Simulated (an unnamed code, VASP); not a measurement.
# Ge (Germanium): VASP beside the unnamed code, part 3 of 5

Aim: how closely do two programs agree when they are given the same cell, functional and k mesh? The structure shown is the end of the unnamed-code relaxation below.

VASP 6.6.1 and the unnamed code.

So far: The structure; the unnamed code: relaxation, PBEsol; VASP: single point, PBEsol, pair 1.

## Step 3: VASP: single point, PBEsol, pair 1 (continued)

Level of this step: PBEsol; plane waves and PAW (Ge_d) (VASP).

Numbers of over 12 decimals in the logs are rounded to 6 here.

OUTCAR, selected parts (step 3):

```text
ion  position               nearest neighbor table
   1  0.500  0.500  0.500-   2 2.43   2 2.43   2 2.43   2 2.43
   2  0.750  0.750  0.750-   1 2.43   1 2.43   1 2.43   1 2.43

  LATTYP: Found a body centered tetragonal cell.
 ALAT       =     3.8928195041
 C/A-ratio  =     1.4907221767

 Subroutine GETGRP returns: Found  8 space group operations
 (whereof  2 operations were pure point group operations)

The static configuration has the point symmetry C_1h.
 The point group associated with its full space group is D_2h.

   k-points           NKPTS =   1728   k-points in BZ     NKDIM =   1728   number of bands    NBANDS=     20

   dimension x,y,z NGX =    30 NGY =   30 NGZ =   28
   dimension x,y,z NGXF=    60 NGYF=   60 NGZF=   56

   ENCUT  =  500.0 eV  36.75 Ry    6.06 a.u.   7.29  7.29  7.10*2*pi/ulx,y,z

   NELECT =      28.0000    total number of electrons

 k-points in reciprocal lattice and weights: Points of the shifted mesh
   0.04166667  0.04166667  0.04166667       0.001
   0.04166667  0.04166667  0.12500000       0.001
   0.04166667  0.04166667  0.20833333       0.001
   0.04166667  0.04166667  0.29166667       0.001
   0.04166667  0.04166667  0.37500000       0.001
   0.04166667  0.04166667  0.45833333       0.001
   0.04166667  0.04166667  0.54166667       0.001
   0.04166667  0.04166667  0.62500000       0.001
   0.04166667  0.04166667  0.70833333       0.001
[...]
0.95833333  0.95833333  0.87500000       0.001
   0.95833333  0.95833333  0.95833333       0.001

 average (electrostatic) potential at core
       1 -73.9047       2 -73.9047

 E-fermi :   5.2877

 k-point     1 :       0.0417    0.0417    0.0417
  band No.  band energies     occupation
    ...
     10     -19.3656      2.00000
     11      -7.8468      2.00000
     12       4.4360      2.00000
     13       4.9932      2.00000
     14       5.2523      1.99915
     15       5.9164      0.00000
     16       7.6881      0.00000
     17       7.6934      0.00000
     18       7.9623      0.00000
     19      11.5786      0.00000
    ...

 k-point     2 :       0.0417    0.0417    0.1250
  band No.  band energies     occupation
    ...
     10     -19.3609      2.00000
     11      -7.7269      2.00000
     12       3.3225      2.00000
     13       4.3916      2.00000
     14       5.1919      2.00000
     15       6.4771      0.00000
     16       7.8042      0.00000
     17       7.8202      0.00000
     18       8.7639      0.00000
     19      12.1934      0.00000
    ...

 k-point     3 :       0.0417    0.0417    0.2083
  band No.  band energies     occupation
    ...
     10     -19.3501      2.00000
     11      -7.4365      2.00000
     12       1.6746      2.00000
     13       3.9667      2.00000
     14       4.8845      2.00000
     15       6.3325      0.00000
     16       8.2814      0.00000
     17       8.4540      0.00000
     18       9.8601      0.00000
     19      13.0793      0.00000
    ...

  Total        1.1253438      1.1253438     -0.0459466     -0.0041254     -0.0000000      0.0000000
  in kB       41.0049482     41.0049482     -1.6741894     -0.1503213     -0.0000000      0.0000000
  external PRESSURE =      26.7785690 kB  Pullay stress =       0.0000000 kB

  energy-cutoff  :      500.00
  volume of cell :       43.97
      direct lattice vectors                 reciprocal lattice vectors
     0.000000000  2.752639069  2.901556182    -0.181643865  0.181643865  0.172321323
     2.752639069  0.000000000  2.901556182     0.181643865 -0.181643865  0.172321323
     2.752639069  2.752639069  0.000000000     0.181643865  0.181643865 -0.172321323

 POSITION                                       TOTAL-FORCE (eV/Angst)
 -----------------------------------------------------------------------------------
      2.75255      2.75255      2.90120         0.000000      0.000000      0.000097
      4.12887      4.12887      4.35233        -0.000000     -0.000000     -0.000097
 -----------------------------------------------------------------------------------
    total drift:                               -0.000002     -0.000002      0.000002

  FREE ENERGIE OF THE ION-ELECTRON SYSTEM (eV)
  ---------------------------------------------------
  free  energy   TOTEN  =        -9.8402735140 eV

  energy  without entropy=       -9.8402734390  energy(sigma->0) =       -9.84027348

 total charge
# of ion       s       p       d       tot
------------------------------------------
    1        1.127   1.287  10.029  12.443
    2        1.127   1.287  10.029  12.443
--------------------------------------------------
tot          2.254   2.574  20.058  24.885

[... 3 further parts left out ...]
```

The run ends at a pressure of 2.68 GPa.

## Step 4: Side by side

Known differences besides the potentials themselves: the cutoff is 420 eV in the unnamed code and 500 eV in VASP; the unnamed code makes its cores anew for this functional, VASP keeps those of its PBE data sets; the unnamed code's pressure holds a Pulay correction, VASP's none. Total energies have different zeros and are not compared.

Both answers:

```
              quantity  unnamed  VASP  difference
        pressure (GPa)    2.84   2.68       +0.17
gap on the k mesh (eV)   0.065  0.071      -0.006
```

A gap on the mesh is an upper bound, since the band edges may lie between its points.

## Step 5: unnamed code: relaxation, PBEsol

This run makes the geometry at which the two programs are then compared. The cell compared in this pair holds 44.55 Å³, against 43.97 Å³ for the pair before.

The structure compared here is the end of the unnamed-code relaxation.

File input.yaml:

```yaml
crystal:
  lattice:
    - [0.0, 2.7810167917, 2.8590635564]
    - [2.7810167917, 0.0, 2.8590635564]
    - [2.7810167917, 2.7810167917, 0.0]
  atoms:
    - { symbol: Ge, position: [0.4999702569, 0.4999702569, 0.4999839401] }
    - { symbol: Ge, position: [0.7500297431, 0.7500297431, 0.7500160599] }
  conventional_axes: [[-1, 1, 1], [1, -1, 1], [1, 1, -1]]
kpoints:
  mp_grid: { grid: [12, 12, 12], shift: [0.5, 0.5, 0.5] }
hamiltonian:
  xc: pbesol
  pseudopotentials: { kind: paw, paw: { folder: soft_1 }, xc_functional: pbe }
scf:
  occupations: { method: gaussian, width: 0.015 }
output:
  forces: true
  stress: true
  eigenvalues: true
relax:
  adjacent_minimum: "off"
  f_tol: 0.001
  max_steps: 60
  cell: { stress_tol: 0.01, fix: [a, b, angles] }
```

Command:

```bash
> dft run input.yaml --threads 4 --pin off --max-ram 10240MiB --backend cpu --events-out ev --progress --plain --runs-dir out
```

What it wrote:

```text
[...]
Crystal: 2 atoms, lattice volume = 44.224 Å³
Basis set: ecut = 420 eV, 885 PW (Γ), exchange–correlation on 54×54×54 points (8 copies of the dense FFT grid, shifted against one another)
Bands: 18, of which v1, the nominal top of the filled ones, is band 14 counted from 1 (13 counted from 0)
Symmetry: 4 space group operations
[...]
k-points: 468 of 1728
[...]
k-point 467: bands = [... 10 lower, -2.0839, 0.9584, 6.4345, 7.0178, 9.5011, 12.2618, 12.5798, 16.0051]
--- Relaxed structure (3 steps of the walk, 3 accepted, 1 SCFs on fresh bases) ---
[...]
cell:  # Å, volume = 44.5533 Å³
    - [0, 2.7810167917, 2.880333]
    - [2.7810167917, 0, 2.880333]
    - [2.7810167917, 2.7810167917, 0]
  atoms:
    - { symbol: Ge, position: [0.499970, 0.499970, 0.499993] }
    - { symbol: Ge, position: [0.750030, 0.750030, 0.750007] }
[key lines of the parts left out:]
SCF converged after 5 iterations
Free energy (F): -8506.992532 eV
Fermi energy:    8.727342 eV
P = ⅓ Tr σ = 1.8233 GPa (18.233 kbar)
```

The job ended after 16 s (4 threads of Arm Neoverse V2, shared host; peak memory 0.61 GiB).

[end of part 3 of 5]

[Lines on the potential files, build, host, timing and source positions are cut from VASP's logs without a mark.]

[Logs are printed without paths, hosts, clocks, repeated set-up lines and the standing remarks that a program may print on its own settings, such as how far it seeks lower states.]

[Hosts, paths, dates, database ids (printed as entryN), source tags and the programs' standing remarks are cut or masked in the printed files.]

[VASP runs that did not converge can be left out without a line of their own.]
